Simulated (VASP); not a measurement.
# YbZn (Pm-3m) in VASP: a series of runs, part 2 of 2

VASP 6.6.1.

### Step 5. Single point, LDA

This run uses another cell than the first one, of 23.30 Å³/atom.

Input file INCAR:

```
SYSTEM = YbZn
PREC = Accurate ; ENCUT = 600
EDIFF = 1E-6 ; ISMEAR = 0
SIGMA = 0.15 ; LREAL = .False.
LASPH = .True. ; NELM = 200
ALGO = Normal ; ISIF = 2
LWAVE = .False. ; LCHARG = .False.
GGA = CA ; NBANDS = 25
GGA_COMPAT = .False. ; LMAXMIX = 6
```

Input file KPOINTS:

```
regular mesh
0
Gamma
  6 6 6
  0 0 0
```

Input file POSCAR:

```
YbZn
1.0
    3.5985027598      0.0000000000      0.0000000000
    0.0000000000      3.5985027598      0.0000000000
    0.0000000000      0.0000000000      3.5985027598
Yb Zn
1 1
Direct
    0.0000000000      0.0000000000      0.0000000000
    0.5000000000      0.5000000000      0.5000000000
```

Potentials or basis: VASP PAW PBE potentials, release 64 (Yb, Zn).

Launch:

```bash
$ cat potpaw_PBE.64/Yb/POTCAR potpaw_PBE.64/Zn/POTCAR > POTCAR
$ mpirun -np 1 vasp_std > vasp.out
```

OUTCAR:

```text
SYSTEM = YbZn
   PREC = Accurate
   ENCUT = 600
   EDIFF = 1E-6
   ISMEAR = 0
   LREAL = .False.
   LASPH = .True.
   NELM = 200
   ISIF = 2
   GGA = CA

 ion  position               nearest neighbor table
   1  0.000  0.000  0.000-   2 3.12   2 3.12   2 3.12   2 3.12   2 3.12   2 3.12   2 3.12   2 3.12

   2  0.500  0.500  0.500-   1 3.12   1 3.12   1 3.12   1 3.12   1 3.12   1 3.12   1 3.12   1 3.12

  LATTYP: Found a simple cubic cell.
 ALAT       =     3.5985027598

  Lattice vectors:

 A1 = (   3.5985027598,   0.0000000000,   0.0000000000)
 A2 = (   0.0000000000,   3.5985027598,   0.0000000000)
 A3 = (   0.0000000000,   0.0000000000,   3.5985027598)

Analysis of symmetry for initial positions (statically):
=====================================================================
 Subroutine PRICEL returns:
 Original cell was already a primitive cell.

 Routine SETGRP: Setting up the symmetry group for a
 simple cubic supercell.

 Subroutine GETGRP returns: Found 48 space group operations
 (whereof 48 operations were pure point group operations)
 out of a pool of 48 trial point group operations.

The static configuration has the point symmetry O_h .

Analysis of symmetry for dynamics (positions and initial velocities):
=====================================================================
 Subroutine PRICEL returns:
 Original cell was already a primitive cell.

 Routine SETGRP: Setting up the symmetry group for a
 simple cubic supercell.

 Subroutine GETGRP returns: Found 48 space group operations
 (whereof 48 operations were pure point group operations)
 out of a pool of 48 trial point group operations.

The dynamic configuration has the point symmetry O_h .

 Subroutine INISYM returns: Found 48 space group operations
 (whereof 48 operations are pure point group operations),
 and found     1 'primitive' translations

----------------------------------------------------------------------------------------

                                     Primitive cell
[... 103 lines left out ...]
   IALGO  =     38    algorithm
   IMIX   =      4    mixing-type and parameters
     AMIX     =   0.40;   BMIX     =  1.00
     AMIX_MAG =   1.60;   BMIX_MAG =  1.00
  volume/ion in A,a.u.               =      23.30       157.23
  Fermi-wavevector in a.u.,A,eV,Ry     =   1.502175  2.838699 30.701945  2.256529
  Thomas-Fermi vector in A             =   2.613450
   LORBIT       =      0    0 simple, 1 ext, 2 COOP (PROOUT), +10 PAW based schemes
   GGA     = CA    functional components
   LHFCALC =     F    Hartree Fock is set to
   AEXX    =    0.0000 exact exchange contribution
   IVDW    =     0    specifies the selected vdW correction
   LEPSILON=     F    determine dielectric tensor
   LRPA    =     F    only Hartree local field effects (RPA)
 non-spin polarized calculation
 Gauss-broadening in eV      SIGMA  =   0.15
  energy-cutoff  :      600.00
  volume of cell :       46.60
 maximum number of plane-waves:      1596
 NGX is ok and might be reduce to    30
   NGX = 15   NGY = 15   NGZ = 15

 number of electron      35.9999997 magnetization

 Free energy of the ion-electron system (eV)
  ---------------------------------------------------
  ext. energy  EPLUGINS =         0.00000000
  ---------------------------------------------------
  free energy    TOTEN  =        -6.67170047 eV

  energy without entropy =       -6.65359826  energy(sigma->0) =       -6.66264937

 E-fermi :   1.7500     XC(G=0): -10.9104

 val. band max:        1.6660003914   @ k =   0.5000   0.5000   0.1667
 cond. band min:       1.8752760653   @ k =   0.3333   0.3333   0.1667
 fundamental gap:      0.2092756739
 Fermi energy:         1.7499561508

 k-point     1 :       0.0000    0.0000    0.0000
  band No.  band energies     occupation
      1     -49.4937      2.00000
      2     -21.8979      2.00000
      3     -21.8979      2.00000
      4     -21.8979      2.00000
      5      -5.4376      2.00000
      6      -5.4376      2.00000
[... 549 lines left out ...]
     24       9.3785      0.00000
     25       9.3984      0.00000

------------------------ aborting loop because EDIFF is reached ----------------------------------------

  FORCE on cell =-STRESS in cart. coord.  units (eV):
  Direction    XX          YY          ZZ          XY          YZ          ZX
  --------------------------------------------------------------------------------------
  -------------------------------------------------------------------------------------
  Total       -1.8500807     -1.8500807     -1.8500807      0.0000000     -0.0000000      0.0000000
  in kB      -63.6115143    -63.6115143    -63.6115143      0.0000000     -0.0000000      0.0000000
  external PRESSURE =     -63.6115143 kB  Pullay stress =       0.0000000 kB

 VOLUME and BASIS-vectors are now :
 -----------------------------------------------------------------------------
  energy-cutoff  :      600.00
  volume of cell :       46.60
      direct lattice vectors                 reciprocal lattice vectors
     3.598502760  0.000000000  0.000000000     0.277893354  0.000000000  0.000000000
     0.000000000  3.598502760  0.000000000     0.000000000  0.277893354  0.000000000
     0.000000000  0.000000000  3.598502760     0.000000000  0.000000000  0.277893354

 POSITION                                       TOTAL-FORCE (eV/Angst)
 -----------------------------------------------------------------------------------
      0.00000      0.00000      0.00000         0.000000      0.000000      0.000000
      1.79925      1.79925      1.79925         0.000000      0.000000      0.000000
 -----------------------------------------------------------------------------------
    total drift:                                0.000000      0.000000      0.000000

  FREE ENERGIE OF THE ION-ELECTRON SYSTEM (eV)
  ---------------------------------------------------
  free  energy   TOTEN  =        -6.6717004749 eV

  energy  without entropy=       -6.6535982636  energy(sigma->0) =       -6.66264937
```

Run time: 63 s. Hardware: 1 thread of Intel Xeon 8259CL, shared host; peak memory 0.18 GiB.

Results:

```
Free energy            : -6.6717 eV
Pressure               : -6.4 GPa
Band gap on the k mesh : zero (bands 18 and 19 overlap by 1.32 eV)
```

Levels at points of the mesh, in eV from the Fermi level:
```csv
k point,band 14,band 15,band 16,band 17,band 18,band 19,band 20,band 21,band 22,band 23
"(0.00, 0.00, 0.00)",-0.40,-0.40,-0.40,-0.36,0.97,0.97,4.84,4.84,4.84,5.86
"(0.50, 0.00, 0.00)",-0.38,-0.38,-0.37,-0.32,-0.32,1.57,2.32,2.32,6.05,7.08
"(0.50, 0.50, 0.00)",-0.40,-0.40,-0.34,-0.31,0.16,0.16,0.51,4.07,4.07,7.24
"(0.50, 0.50, 0.50)",-0.39,-0.39,-0.39,-0.35,-0.35,-0.35,0.33,5.31,5.31,5.31
```

Caveat: the cell stands under tension; the PAW data sets were made with another functional, which shifts forces and pressure a little; spin-orbit coupling is left out, which moves the levels of the heavy elements. Spin polarisation is off, so any magnetic state and its effect on volume and gap are missing.

### Step 6. Overview

```tsv
cell	gap on the mesh (eV)	pressure (GPa)
a = 3.504 Å, 2 atoms	none	-2.2
a = 3.536 Å, 2 atoms	none	-3.1
a = 3.567 Å, 2 atoms	none	-5.4
a = 3.599 Å, 2 atoms	none	-6.4
```

Alike in all rows: task single point; level LDA; potentials or basis VASP PAW PBE potentials, release 64 (Yb, Zn); no spin polarisation; k mesh 6 × 6 × 6; cutoff (eV) 600; smearing gaussian 0.15 eV.

Caveats: the PAW data sets were made with another functional, which shifts forces and pressure a little; spin-orbit coupling is left out, which moves the levels of the heavy elements; the cell stands under tension (at least some runs).

Absolute energies hang on the potentials; compare differences alone.

The gap in the log of VASP goes by the Fermi energy; the results here count the filled bands.